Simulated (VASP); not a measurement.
# CaBr2 (Pnnm) in VASP: electric field gradients with HSE06

Aim: the electric field gradients of CaBr2 with HSE06.

All numbers are computed with VASP 6.6.1; they aren't measurements. Logs are shortened: lines on timing, memory, paths and dates and some standing lists are left out, and cuts for length are marked.

## (1) The cell of the first run

Symmetry: Pnnm, No. 58, orthorhombic system. Conventional cell: a = 6.584 Å, b = 6.871 Å, c = 4.342 Å, α = 90.00°, β = 90.00°, γ = 90.00°. Within 3.8 Å of Br (site symmetry m) lie 3 Ca at 2.88 to 2.91 Å and 1 Br at 3.79 Å. Ca (site symmetry 2/m) has 6 Br at 2.88 to 2.91 Å within 3.8 Å.

## (2) Electric field gradients, HSE06

POSCAR

```
CaBr2
1.0
    6.5840000000      0.0000000000      0.0000000000
    0.0000000000      6.8710000000      0.0000000000
    0.0000000000      0.0000000000      4.3420000000
Br Ca
4 2
Direct
    0.2308080520      0.8350637098      0.5000000000
    0.7691919480      0.1649362902      0.5000000000
    0.7308080520      0.6649362902      0.0000000000
    0.2691919480      0.3350637098      0.0000000000
    0.5000000000      0.5000000000      0.5000000000
    0.0000000000      0.0000000000      0.0000000000
```

INCAR.step1

```
SYSTEM = CaBr2
PREC = Accurate ; ENCUT = 520
ISMEAR = 0 ; SIGMA = 0.01
LREAL = .False. ; LASPH = .True.
NELM = 80 ; ALGO = Normal
ISIF = 2 ; LWAVE = .True.
LCHARG = .False. ; GGA = PE
EDIFF = 1E-5 ; NBANDS = 33
LUSENCCL = .False.
```

INCAR.step2

```
SYSTEM = CaBr2
PREC = Accurate ; ENCUT = 520
EDIFF = 1E-8 ; ISMEAR = 0
SIGMA = 0.01 ; LREAL = .False.
LASPH = .True. ; NELM = 80
ALGO = Normal ; ISIF = 2
LWAVE = .False. ; LCHARG = .False.
GGA = PE ; LHFCALC = .True.
HFSCREEN = 0.2079 ; PRECFOCK = Fast
LEFG = .True. ; ISTART = 1
NBANDS = 33 ; LUSENCCL = .False.
```

KPOINTS

```
Automatic mesh
0
Gamma
  2 2 3
  0 0 0
```

Potentials or basis: VASP PAW PBE potentials, release 64 (Br, Ca_sv).

Command:

```sh
> cat potpaw_PBE.64/Br/POTCAR potpaw_PBE.64/Ca_sv/POTCAR > POTCAR
> cp INCAR.step1 INCAR
> mpirun -np 1 vasp_std > vasp.out
> cp INCAR.step2 INCAR
> mpirun -np 1 vasp_std > vasp.out
```

OUTCAR:

```text
SYSTEM = CaBr2
   PREC = Accurate
   ENCUT = 520
   EDIFF = 1E-8
   ISMEAR = 0
   LREAL = .False.
   LASPH = .True.
   NELM = 80
   ISIF = 2
   GGA = PE
   LHFCALC = .True.
   HFSCREEN = 0.2079
   PRECFOCK = Fast
   ISTART = 1

 ion  position               nearest neighbor table
   1  0.231  0.835  0.500-   6 2.88   6 2.88   5 2.91
   2  0.769  0.165  0.500-   6 2.88   6 2.88   5 2.91
   3  0.731  0.665  0.000-   5 2.88   5 2.88   6 2.91
   4  0.269  0.335  0.000-   5 2.88   5 2.88   6 2.91
   5  0.500  0.500  0.500-   3 2.88   4 2.88   3 2.88   4 2.88   1 2.91   2 2.91
   6  0.000  0.000  0.000-   1 2.88   2 2.88   1 2.88   2 2.88   3 2.91   4 2.91

  LATTYP: Found a simple orthorhombic cell.
 ALAT       =     4.3420000000
 B/A-ratio  =     1.5163519116
 C/A-ratio  =     1.5824504836

  Lattice vectors:

 A1 = (   0.0000000000,   0.0000000000,   4.3420000000)
 A2 = (   6.5840000000,   0.0000000000,   0.0000000000)
 A3 = (   0.0000000000,   6.8710000000,   0.0000000000)

Analysis of symmetry for initial positions (statically):
=====================================================================
 Subroutine PRICEL returns:
 Original cell was already a primitive cell.

 Routine SETGRP: Setting up the symmetry group for a
 simple orthorhombic supercell.

 Subroutine GETGRP returns: Found  8 space group operations
 (whereof  4 operations were pure point group operations)
 out of a pool of  8 trial point group operations.

The static configuration has the point symmetry C_2h.
 The point group associated with its full space group is D_2h.

Analysis of symmetry for dynamics (positions and initial velocities):
=====================================================================
 Subroutine PRICEL returns:
 Original cell was already a primitive cell.

 Routine SETGRP: Setting up the symmetry group for a
 simple orthorhombic supercell.

 Subroutine GETGRP returns: Found  8 space group operations
 (whereof  4 operations were pure point group operations)
 out of a pool of  8 trial point group operations.

The dynamic configuration has the point symmetry C_2h.
 The point group associated with its full space group is D_2h.
[... 151 lines left out ...]
 fundamental gap:      5.9704048162
 Fermi energy:        -1.2049340746

 k-point     1 :       0.0000    0.0000    0.0000
  band No.  band energies     occupation
      1     -43.2237      2.00000
      2     -43.2231      2.00000
      3     -22.8032      2.00000
      4     -22.8014      2.00000
      5     -22.7708      2.00000
      6     -22.7699      2.00000
[... 277 lines left out ...]
     32       6.9391      0.00000
     33       7.1158      0.00000

------------------------ aborting loop because EDIFF is reached ----------------------------------------

  FORCE on cell =-STRESS in cart. coord.  units (eV):
  Direction    XX          YY          ZZ          XY          YZ          ZX
  --------------------------------------------------------------------------------------
  -------------------------------------------------------------------------------------
  Total        1.0024358      1.0283173      1.1993831      0.0000000      0.0000000      0.0000000
  in kB        8.1765022      8.3876083      9.7829295      0.0000000      0.0000000      0.0000000
  external PRESSURE =       8.7823466 kB  Pullay stress =       0.0000000 kB

 VOLUME and BASIS-vectors are now :
 -----------------------------------------------------------------------------
  energy-cutoff  :      520.00
  volume of cell :      196.43
      direct lattice vectors                 reciprocal lattice vectors
     6.584000000  0.000000000  0.000000000     0.151883354  0.000000000  0.000000000
     0.000000000  6.871000000  0.000000000     0.000000000  0.145539223  0.000000000
     0.000000000  0.000000000  4.342000000     0.000000000  0.000000000  0.230308614

 POSITION                                       TOTAL-FORCE (eV/Angst)
 -----------------------------------------------------------------------------------
      1.51964      5.73772      2.17100         0.037158     -0.010365     -0.000000
      5.06436      1.13328      2.17100        -0.037158      0.010365     -0.000000
      4.81164      4.56878      0.00000         0.037158      0.010365      0.000000
      1.77236      2.30222      0.00000        -0.037158     -0.010365      0.000000
      3.29200      3.43550      2.17100         0.000000      0.000000      0.000000
      0.00000      0.00000      0.00000         0.000000      0.000000      0.000000
 -----------------------------------------------------------------------------------
    total drift:                               -0.000000      0.000001      0.000000

  FREE ENERGIE OF THE ION-ELECTRON SYSTEM (eV)
  ---------------------------------------------------
  free  energy   TOTEN  =       -26.0582881627 eV

  energy  without entropy=      -26.0582881627  energy(sigma->0) =      -26.05828816

 Electric field gradients (V/A^2)
---------------------------------------------------------------------
 ion       V_xx      V_yy      V_zz      V_xy      V_xz      V_yz
---------------------------------------------------------------------
   1     -14.447   -12.890    27.337   -94.211     0.000     0.000
   2     -14.447   -12.890    27.337   -94.211    -0.000     0.000
   3     -14.447   -12.891    27.338    94.211    -0.000    -0.000
   4     -14.447   -12.891    27.338    94.211    -0.000    -0.000
   5       3.010     4.757    -7.767    -0.026     0.000    -0.000
   6       3.010     4.757    -7.767     0.026     0.000    -0.000
---------------------------------------------------------------------

 Electric field gradients after diagonalization (V/A^2)
 (convention: |V_zz| > |V_xx| > |V_yy|)
----------------------------------------------------------------------
 ion       V_xx      V_yy      V_zz     asymmetry (V_yy - V_xx)/ V_zz
----------------------------------------------------------------------
   1      80.546    27.337  -107.883       0.493
   2      80.546    27.337  -107.883       0.493
   3      80.546    27.338  -107.883       0.493
   4      80.546    27.338  -107.883       0.493
   5       4.757     3.010    -7.767       0.225
   6       4.757     3.009    -7.767       0.225
----------------------------------------------------------------------

           NMR quadrupolar parameters

 Cq : quadrupolar parameter    Cq=e*Q*V_zz/h
 eta: asymmetry parameters     (V_yy - V_xx)/ V_zz
 Q  : nuclear electric quadrupole moment in mb (millibarn)
----------------------------------------------------------------------
 ion       Cq(MHz)       eta       Q (mb)
----------------------------------------------------------------------
   1      -0.261       0.493       1.000
   2      -0.261       0.493       1.000
   3      -0.261       0.493       1.000
   4      -0.261       0.493       1.000
   5      -0.019       0.225       1.000
   6      -0.019       0.225       1.000
----------------------------------------------------------------------
```

Run time: 2 min. Hardware: 1 × NVIDIA H100 80GB with 1 thread of AMD EPYC 7R13 (Zen 3), shared host; peak memory 1.3 GiB.

Results:

| Item | Value |
| --- | --- |
| Free energy | -26.0583 eV |
| Pressure | 0.9 GPa |
| Largest force | 0.039 eV/Å |
| Band gap on the k mesh | 5.97 eV |
| Largest electric field gradient by atom | Br -107.9; Ca -7.8 V/Å² |

Forces in eV/Å, atoms in the order of the input:
```
Br   0.037 -0.010  0.000
Br  -0.037  0.010  0.000
Br   0.037  0.010  0.000
Br  -0.037 -0.010  0.000
Ca   0.000  0.000  0.000
Ca   0.000  0.000  0.000
```

Stress tensor (GPa, compression positive):
```
0.82 0.00 0.00
0.00 0.84 0.00
0.00 0.00 0.98
```

Levels at points of the mesh, in eV from the valence-band top:
```tsv
k point	band 22	band 23	band 24	band 25	band 26	band 27
(0.00, 0.00, 0.00)	-0.03	-0.02	0.00	5.97	6.02	6.66
(0.50, 0.00, 0.00)	-0.68	-0.09	-0.09	6.53	6.53	7.37
(0.00, 0.50, 0.00)	-0.73	-0.23	-0.23	6.49	6.49	7.32
(0.50, 0.50, 0.00)	-0.60	-0.55	-0.55	6.42	6.42	7.28
```

Electric field gradients, principal values (V/Å²):
```tsv
atom	least	middle	greatest (by size)
1 Br	27.337	80.546	-107.883
2 Br	27.337	80.546	-107.883
3 Br	27.338	80.546	-107.883
4 Br	27.338	80.546	-107.883
5 Ca	3.010	4.757	-7.767
6 Ca	3.009	4.757	-7.767
```

Caveat: the k points lie up to 0.48 Å⁻¹ apart; without QUAD_EFG the Cq values of the log hold for a quadrupole moment of 1 mb, not for the nuclei; the PAW data sets were made with another functional, which shifts forces and pressure a little; an odd mesh through Γ misses points on the zone boundary, where band edges can lie.
